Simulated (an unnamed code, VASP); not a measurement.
# AgI in two plane-wave programs

Wanted: the spread between two codes on one cell, functional and k mesh. The cell is taken from a series of VASP runs on this material, whose earlier steps may have relaxed, scaled or displaced it; both programs get it as it stands.

Method: plane waves, with VASP 6.6.1 beside it; single point at LDA, single point at LDA, spin-orbit coupling and band structure at LDA, in the unnamed code.

## 1. The starting structure

Symmetry: Fm-3m, No. 225, cubic system. The conventional cell has a = 6.169 Å, b = 6.169 Å, c = 6.169 Å, α = 90.00°, β = 90.00°, γ = 90.00°. Nearest to Ag lie 6 I at 3.08 Å. Nearest to I lie 6 Ag at 3.08 Å. Farther neighbours and most contacts between anions are not listed.

Structure file:

```cif
data_structure
_symmetry_space_group_name_H-M 'Fm-3m'
_symmetry_Int_Tables_number 225
_cell_length_a 6.1690
_cell_length_b 6.1690
_cell_length_c 6.1690
_cell_angle_alpha 90.000
_cell_angle_beta 90.000
_cell_angle_gamma 90.000
_cell_volume 234.77
loop_
_atom_site_label
_atom_site_type_symbol
_atom_site_symmetry_multiplicity
_atom_site_Wyckoff_symbol
_atom_site_fract_x
_atom_site_fract_y
_atom_site_fract_z
_atom_site_occupancy
Ag1 Ag 4 a 0.00000 0.00000 0.00000 1
I1 I 4 b 0.50000 0.00000 0.00000 1
```

## 2. VASP: single point, LDA

A single point gives forces, pressure and levels at one fixed geometry, so differences don't come from the geometry; what else differs is listed under the comparison.

Lines of VASP's logs that name or quote its potential files are left out.

Input file INCAR:

```
SYSTEM = AgI
PREC = Accurate
ENCUT = 400
EDIFF = 1E-08
NELM = 100
ISMEAR = 0
SIGMA = 0.02
LREAL = .FALSE.
ALGO = Normal
GGA = CA
NBANDS = 15
LASPH = .TRUE.
LORBIT = 11
LWAVE = .FALSE.
LCHARG = .FALSE.
KPAR = 4
```

Input file POSCAR:

```
AgI
1.0
    0.0000000000      3.0845000000      3.0845000000
    3.0845000000      0.0000000000      3.0845000000
    3.0845000000      3.0845000000      0.0000000000
Ag I
1 1
Direct
    0.0000000000      0.0000000000      0.0000000000
    0.5000000000      0.5000000000      0.5000000000
```

Input file KPOINTS:

```
Automatic mesh
0
Gamma
8 8 8
0 0 0
```

Input file KPOINTS_OPT:

```
points round the band edges
26
Reciprocal
  0.5000000000   0.5000000000   0.5000000000 1
  0.5000000000   0.5000000000   0.0000000000 1
  0.5000000000   0.4960726926   0.4960726926 1
  0.5000000000   0.5039273074   0.5039273074 1
  0.4960726926   0.5000000000   0.4960726926 1
  0.5039273074   0.5000000000   0.5039273074 1
  0.4960726926   0.4960726926   0.5000000000 1
  0.5039273074   0.5039273074   0.5000000000 1
  0.5000000000   0.4852725973   0.4852725973 1
  0.5000000000   0.5147274027   0.5147274027 1
  0.4852725973   0.5000000000   0.4852725973 1
  0.5147274027   0.5000000000   0.5147274027 1
  0.4852725973   0.4852725973   0.5000000000 1
  0.5147274027   0.5147274027   0.5000000000 1
  0.5000000000   0.4960726926  -0.0039273074 1
  0.5000000000   0.5039273074   0.0039273074 1
  0.4960726926   0.5000000000  -0.0039273074 1
  0.5039273074   0.5000000000   0.0039273074 1
  0.4960726926   0.4960726926   0.0000000000 1
  0.5039273074   0.5039273074   0.0000000000 1
  0.5000000000   0.4852725973  -0.0147274027 1
  0.5000000000   0.5147274027   0.0147274027 1
  0.4852725973   0.5000000000  -0.0147274027 1
  0.5147274027   0.5000000000   0.0147274027 1
  0.4852725973   0.4852725973   0.0000000000 1
  0.5147274027   0.5147274027   0.0000000000 1
```

The projector-augmented-wave data sets are Ag and I (LDA family, release 64).

Run with:

```
mpirun -np 4 vasp_std
```

Numbers of over 12 decimals in the logs are rounded to 6 here.

The program printed:

```text
[banner, memory and clock lines left out]
running    4 mpi-ranks, on    1 nodes
 distrk:  each k-point on    1 cores,    4 groups
 distr:  one band on    1 cores,    1 groups

 POSCAR found type information on POSCAR AgI
 POSCAR found :  2 types and       2 ions
 LDA part: xc-table for (Slater(with rela. corr.)+CA(PZ))
 , standard interpolation
 POSCAR, INCAR and KPOINTS ok, starting setup
 FFT: planning ... GRIDC
 FFT: planning ... GRID_SOFT
 FFT: planning ... GRID
 WAVECAR not read
 entering main loop
       N       E                     dE             d eps       ncg     rms          rms(c)
DAV:   1     0.727694762049E+02    0.72769E+02   -0.68228E+03   910   0.822E+02
DAV:   2    -0.359584951453E+01   -0.76365E+02   -0.71414E+02  1038   0.182E+02
DAV:   3    -0.597982820551E+01   -0.23840E+01   -0.23796E+01  1038   0.335E+01
DAV:   4    -0.601274859359E+01   -0.32920E-01   -0.32919E-01  1274   0.382E+00
DAV:   5    -0.601286972728E+01   -0.12113E-03   -0.12113E-03  1143   0.182E-01    0.501E+00
DAV:   6    -0.591758548508E+01    0.95284E-01   -0.26774E-01   954   0.730E+00    0.367E+00
DAV:   7    -0.591413042222E+01    0.34551E-02   -0.31035E-02   954   0.117E+00    0.154E+00
DAV:   8    -0.591269483885E+01    0.14356E-02   -0.19621E-03  1073   0.430E-01    0.273E-01
DAV:   9    -0.591260017639E+01    0.94662E-04   -0.21096E-04  1059   0.188E-01    0.408E-02
DAV:  10    -0.591260261599E+01   -0.24396E-05   -0.14844E-05  1031   0.402E-02    0.163E-02
DAV:  11    -0.591260391405E+01   -0.12981E-05   -0.32258E-06  1122   0.105E-02    0.654E-03
DAV:  12    -0.591260375588E+01    0.15817E-06   -0.37802E-07   989   0.445E-03    0.266E-03
DAV:  13    -0.591260376079E+01   -0.49006E-08   -0.40092E-08  1108   0.134E-03
   1 F= -.59126038E+01 E0= -.59126038E+01  d E =-.114226E-32
 Start KPOINTS_OPT (optional k-point list driver)
k-point batch [1-26\26]
       N       E                     dE             ncg
DAV:   1     0.237453072206E+04   -0.10101E+05      812
DAV:   2     0.320056531682E+03   -0.20545E+04      913
DAV:   3     0.256923528141E+03   -0.63133E+02      969
DAV:   4     0.256096761265E+03   -0.82677E+00     1142
DAV:   5     0.256088504547E+03   -0.82567E-02     1032
DAV:   6     0.256088202892E+03   -0.30165E-03     1141
DAV:   7     0.256088191700E+03   -0.11192E-04     1039
DAV:   8     0.256088191230E+03   -0.47039E-06      941
DAV:   9     0.256088191209E+03   -0.20782E-07      935
DAV:  10     0.256088191207E+03   -0.14537E-08      873
```

Parts of OUTCAR (step 2):

```text
ion  position               nearest neighbor table
   1  0.000  0.000  0.000-   2 3.08   2 3.08   2 3.08   2 3.08   2 3.08   2 3.08
   2  0.500  0.500  0.500-   1 3.08   1 3.08   1 3.08   1 3.08   1 3.08   1 3.08

  LATTYP: Found a face centered cubic cell.
 ALAT       =     6.1690000000

 Subroutine GETGRP returns: Found 48 space group operations
 (whereof 48 operations were pure point group operations)

The static configuration has the point symmetry O_h .

 Found     29 irreducible k-points:

   k-points           NKPTS =     29   k-points in BZ     NKDIM =     29   number of bands    NBANDS=     15

   dimension x,y,z NGX =    28 NGY =   28 NGZ =   28
   dimension x,y,z NGXF=    56 NGYF=   56 NGZF=   56

   ENCUT  =  400.0 eV  29.40 Ry    5.42 a.u.   7.11  7.11  7.11*2*pi/ulx,y,z

   NELECT =      18.0000    total number of electrons

 k-points in reciprocal lattice and weights: Automatic mesh
   0.00000000  0.00000000  0.00000000       0.002
   0.12500000  0.00000000  0.00000000       0.016
   0.25000000  0.00000000  0.00000000       0.016
   0.37500000  0.00000000  0.00000000       0.016
   0.50000000  0.00000000  0.00000000       0.008
   0.12500000  0.12500000  0.00000000       0.012
   0.25000000  0.12500000  0.00000000       0.047
   0.37500000  0.12500000  0.00000000       0.047
   0.50000000  0.12500000  0.00000000       0.047
[...]
-0.37500000  0.50000000  0.12500000       0.023
  -0.25000000  0.50000000  0.25000000       0.012

 average (electrostatic) potential at core
       1 -73.6255       2 -91.9215

 E-fermi :   4.4831

 k-point     1 :       0.0000    0.0000    0.0000
  band No.  band energies     occupation
    ...
      5       1.2003      2.00000
      6       1.2003      2.00000
      7       3.0456      2.00000
      8       3.0456      2.00000
      9       3.0456      2.00000
     10       5.0698      0.00000
     11      12.4442      0.00000
     12      12.4442      0.00000
     13      12.4442      0.00000
     14      13.4724      0.00000
    ...

 k-point     2 :       0.1250    0.0000    0.0000
  band No.  band energies     occupation
    ...
      5       1.2253      2.00000
      6       1.2253      2.00000
      7       2.3240      2.00000
      8       3.2724      2.00000
      9       3.2724      2.00000
     10       5.9630      0.00000
     11      11.3094      0.00000
     12      12.0257      0.00000
     13      12.0257      0.00000
     14      13.1108      0.00000
    ...

 k-point     3 :       0.2500    0.0000    0.0000
  band No.  band energies     occupation
    ...
      5       1.2960      2.00000
      6       1.2960      2.00000
      7       1.7720      2.00000
      8       3.7344      2.00000
      9       3.7344      2.00000
     10       7.1613      0.00000
     11      10.2431      0.00000
     12      10.8383      0.00000
     13      10.8383      0.00000
     14      13.1411      0.00000
    ...

  Total       -1.9516861     -1.9516861     -1.9516861     -0.0000000     -0.0000000      0.0000000
  in kB      -53.2765675    -53.2765675    -53.2765675     -0.0000000     -0.0000000      0.0000000
  external PRESSURE =     -53.2765675 kB  Pullay stress =       0.0000000 kB

  energy-cutoff  :      400.00
  volume of cell :       58.69
      direct lattice vectors                 reciprocal lattice vectors
     0.000000000  3.084500000  3.084500000    -0.162100827  0.162100827  0.162100827
     3.084500000  0.000000000  3.084500000     0.162100827 -0.162100827  0.162100827
     3.084500000  3.084500000  0.000000000     0.162100827  0.162100827 -0.162100827

 POSITION                                       TOTAL-FORCE (eV/Angst)
 -----------------------------------------------------------------------------------
      0.00000      0.00000      0.00000         0.000000      0.000000      0.000000
      3.08450      3.08450      3.08450         0.000000     -0.000000      0.000000
 -----------------------------------------------------------------------------------
    total drift:                                0.000000      0.000000      0.000000

  FREE ENERGIE OF THE ION-ELECTRON SYSTEM (eV)
  ---------------------------------------------------
  free  energy   TOTEN  =        -5.9126037608 eV

  energy  without entropy=       -5.9126037608  energy(sigma->0) =       -5.91260376

 total charge
# of ion       s       p       d       tot
------------------------------------------
    1        0.258   0.153   9.300   9.712
    2        1.517   2.711   0.024   4.253
--------------------------------------------------
tot          1.776   2.865   9.324  13.965

[... 3 further parts left out ...]
```

The run ends at a pressure of -5.33 GPa.

## 3. The unnamed code: single point, LDA

The unnamed code runs on its default PAW (the set named soft_2) files.

The same cell, functional (in two slightly different forms), mesh and smearing now go to the unnamed code, which takes its cutoff from its data sets.

Input file input.yaml:

```yaml
crystal:
  lattice:
    - [0.0, 3.0845, 3.0845]
    - [3.0845, 0.0, 3.0845]
    - [3.0845, 3.0845, 0.0]
  atoms:
    - { symbol: Ag, position: [0.0, 0.0, 0.0] }
    - { symbol: I, position: [0.5, 0.5, 0.5] }
hamiltonian:
  xc: lda
  pseudopotentials: { kind: paw }
kpoints:
  mp_grid: { grid: [8, 8, 8] }
scf:
  occupations: { method: gaussian, width: 0.02 }
  n_extra_bands: 4
output:
  forces: true
  stress: true
  eigenvalues: true
  write_density: true
  write_potential: true
  elf: true
  volumetric_format: npy
```

Run with:

```
dft run input.yaml --threads 2 --pin off --max-ram 4608MiB --backend cpu --events-out ev --progress --plain --runs-dir out
```

The program printed:

```text
scf.n_extra_bands = 4 over 18 filled bands (N_el = 36.0): the run solves 22 bands
Engine: dft, aarch64-unknown-linux-gnu
Pseudopotentials: kind: paw
Pseudopotential: Ag, paw, valence charge 19, recommended cutoff 420 eV (normal), Ag.paw
Pseudopotential: I, paw, valence charge 17, recommended cutoff 420 eV (normal), I.paw
Functional definition: SPW92
  exchange = slater_x
  correlation = pw_c
Crystal: 2 atoms, lattice volume = 58.693 Å³
Basis set: ecut = 420 eV, 1139 PW (Γ)
Bands: 22, of which v1, the nominal top of the filled ones, is band 18 counted from 1 (17 counted from 0)
Symmetry: 48 space group operations
Space group: Fm-3m (ITA 225), of the structure as read, at distance tolerance 3.9e-5 Å
k-points: 29 of 512
Non-local potential: Ag, projectors of the file, l = 0: 3, l = 1: 2, l = 2: 2, l = 3: 1
Non-local potential: I, projectors of the file, l = 0: 2, l = 1: 2, l = 2: 2, l = 3: 2
PAW form: soft (Blöchl's): semilocal exchange-correlation on the pseudo side does not see the compensation charge
PAW frozen core: Ag, regenerated for the run's functional, and the local potential with it (the file was generated under x = pbe(κ = 0.804, μ = 0.219515), c = pbe(β = 0.066725))
PAW frozen core: I, regenerated for the run's functional, and the local potential with it (the file was generated under x = pbe(κ = 0.804, μ = 0.219515), c = pbe(β = 0.066725))
PAW one-centre angular grid: Ag, 590 points (default); XC on 64 Gauss nodes
PAW one-centre angular grid: I, 590 points (default); XC on 64 Gauss nodes
Initial density: superposition of atomic densities (neutral atoms: chi_scale 0, normalization atom), corrected by the library's trained network
Initial wavefunctions: pseudopotential atomic-orbital guess
Functional: x = slater, c = lda
SCF iter   1: F=—  HF=-14814.107534 eV  |F-HF|=—  |Δ(HF+E_count)|=         —  Δρ=8.28e-3  dr2=3.14e-2  ethr=1.77e-3  ⟨swp⟩=6.0  Hψ=3056  notcnv=0
preconditioner: auto → none  [insulator: Δε(μ)=0.443 eV  Ē_g=9.306 eV  σ=0.020 eV  W_gap=1.00  n_scr=14 (ndim 8)  ℏωp=20.6 eV  f_vac=0.054  D(μ)=0.00/eV (n_scr^D=0)  ε∞_Penn≈5.9]
SCF iter   2: F=—  HF=-14814.099297 eV  |F-HF|=—  |Δ(HF+E_count)|=   8.24e-3  Δρ=3.91e-3  dr2=5.82e-3  ethr=8.72e-5  ⟨swp⟩=3.0  Hψ=1513  notcnv=0
SCF iter   3: F=—  HF=-14814.097738 eV  |F-HF|=—  |Δ(HF+E_count)|=   1.56e-3  Δρ=1.66e-3  dr2=7.16e-4  ethr=1.62e-5  ⟨swp⟩=2.2  Hψ=1253  notcnv=0
SCF iter   4: F=—  HF=-14814.097617 eV  |F-HF|=—  |Δ(HF+E_count)|=   1.20e-4  Δρ=5.46e-4  dr2=7.46e-5  ethr=1.99e-6  ⟨swp⟩=2.0  Hψ=755  notcnv=0
SCF iter   5: F=—  HF=-14814.097609 eV  |F-HF|=—  |Δ(HF+E_count)|=   8.65e-6  Δρ=4.11e-5  dr2=8.16e-7  ethr=2.07e-7  ⟨swp⟩=1.0  Hψ=638  notcnv=0
SCF iter   6: F=-14814.097609 eV  HF=-14814.097609 eV  |F-HF|=2.32e-8  |Δ(HF+E_count)|=   8.12e-8  Δρ=7.88e-6  dr2=3.23e-8  ethr=2.78e-10  ⟨swp⟩=10.8  Hψ=4528  notcnv=0
SCF 1 converged in 6 iterations: F = -14814.097609 eV  dr2 = 3.23e-8
  greatest PAW one-centre occupation: 1.002 electrons in one spin orbital (limit 2), on the Ag atom at site 0 (counted from 0), in its partial waves of l = 0
SCF converged after 6 iterations
Free energy (F): -14814.097609 eV
Harris-Foulkes:  -14814.097609 eV  (|F-HF|=2.32e-8)
Internal energy: -14814.097609 eV  (E = F + TS)
E sigma→0 (E₀):  -14814.097609 eV
Fermi energy:    8.751604 eV
--- Per-component energies (eV) ---
  E_band       = -714.051788
  E_kinetic    = 716.763346
  E_local      = -4752.184036  (includes V_loc(G=0)·N_el)
  E_nonlocal   = 3.697809
  E_hartree    = 2257.361727
  E_xc         = -308.721946
  E_vxc        = -360.314513  (∫ρ·V_xc dr)
  E_paw        = -8432.785548  (= ΣΔE_a)
  E_vpaw       = -836.741984  (= ΣTr[D̂ρ^β])
  E_aug_tail   = 0.000314  (compensation charges beyond the density's cutoff)
  E_ewald      = -4299.735297
  E_core_change = 1.506023  (= ΣΔE_core)
  E_smearing   = -0.000000  (= −TS)
  E_closure    = -0.000000  (closes the sum)
  Σ components = -14814.097609   (vs F -14814.097609, Δ=0.00e0)
--- Forces (eV/Å), atoms counted from 1 ---
  atom   1  Ag    -0.00000000     0.00000000    -0.00000000
  atom   2  I      0.00000000    -0.00000000     0.00000000
  max |Σ_I F_I| component: 5.14e-29 eV/Å
--- Stress (GPa, compression-positive) ---
       -5.220084      -0.000000      -0.000000
        0.000000      -5.220084       0.000000
       -0.000000      -0.000000      -5.220084
  P = ⅓ Tr σ = -5.2201 GPa (-52.201 kbar)
--- Band table (eV; the first three rows and the last of 29) ---
  k-point 0: bands = [... 14 lower, 5.3906, 7.2131, 7.2131, 7.2131, 9.2048, 16.6799, 16.6799, 16.6799]
  k-point 1: bands = [... 14 lower, 5.4155, 6.4894, 7.4417, 7.4417, 10.1040, 15.5085, 16.2338, 16.2338]
  k-point 2: bands = [... 14 lower, 5.4866, 5.9508, 7.9059, 7.9059, 11.3099, 14.4199, 15.0384, 15.0384]
  k-point 28: bands = [... 14 lower, 5.7302, 5.9919, 5.9919, 6.5649, 11.4167, 14.3025, 15.4058, 15.4058]
```

It took 2.5 s on 2 threads of Arm Neoverse N1, shared host; peak memory 0.3 GiB.

The column dr2 measures how far the density is from self-consistency, as an energy; F and HF (Harris–Foulkes) agree once it is small.

The run ends at a pressure of -5.22 GPa.

## 4. Differences

Known differences besides the potentials themselves: the two LDA forms differ slightly; the data sets hold 36 valence electrons in the unnamed code (default PAW (the set named soft_2) files) and 18 in VASP; the cutoff is 420 eV in the unnamed code and 400 eV in VASP; VASP's log shows a relativistic correction to its local exchange, the unnamed code's none. Total energies have different zeros and are not compared.

Compared:

```
              quantity  unnamed  VASP  difference
        pressure (GPa)   -5.22  -5.33       +0.11
gap on the k mesh (eV)   0.518  0.539      -0.020
```

A gap on the mesh is an upper bound, since the band edges may lie between its points. The unnamed code's pressure holds a Pulay correction of 0.03 GPa; VASP's holds none.

## 5. Further runs

Further runs change the set-up of one program: the unnamed code's method, potentials or start, or VASP's data sets, cutoff or form of LDA. The table gives the unnamed code less VASP for each quantity, since a change that brings one quantity closer may part another.

```
                              run  pressure (GPa)  gap on the k mesh (eV)
                         as above            0.11                  -0.020
The unnamed code's all-electron LAPW method            0.11                  -0.023
```

The further unnamed-code run took 9.3 s on 2 threads of Arm Neoverse N1, shared host.

(Part 1 of 2 ends here.)

[Lines on the potential files, build, host, timing and source positions are cut from VASP's logs without a mark.]

[Logs are printed without paths, hosts, clocks, repeated set-up lines and the standing remarks that a program may print on its own settings, such as how far it seeks lower states.]

[Hosts, paths, dates, database ids (printed as entryN), source tags and the programs' standing remarks are cut or masked in the printed files.]
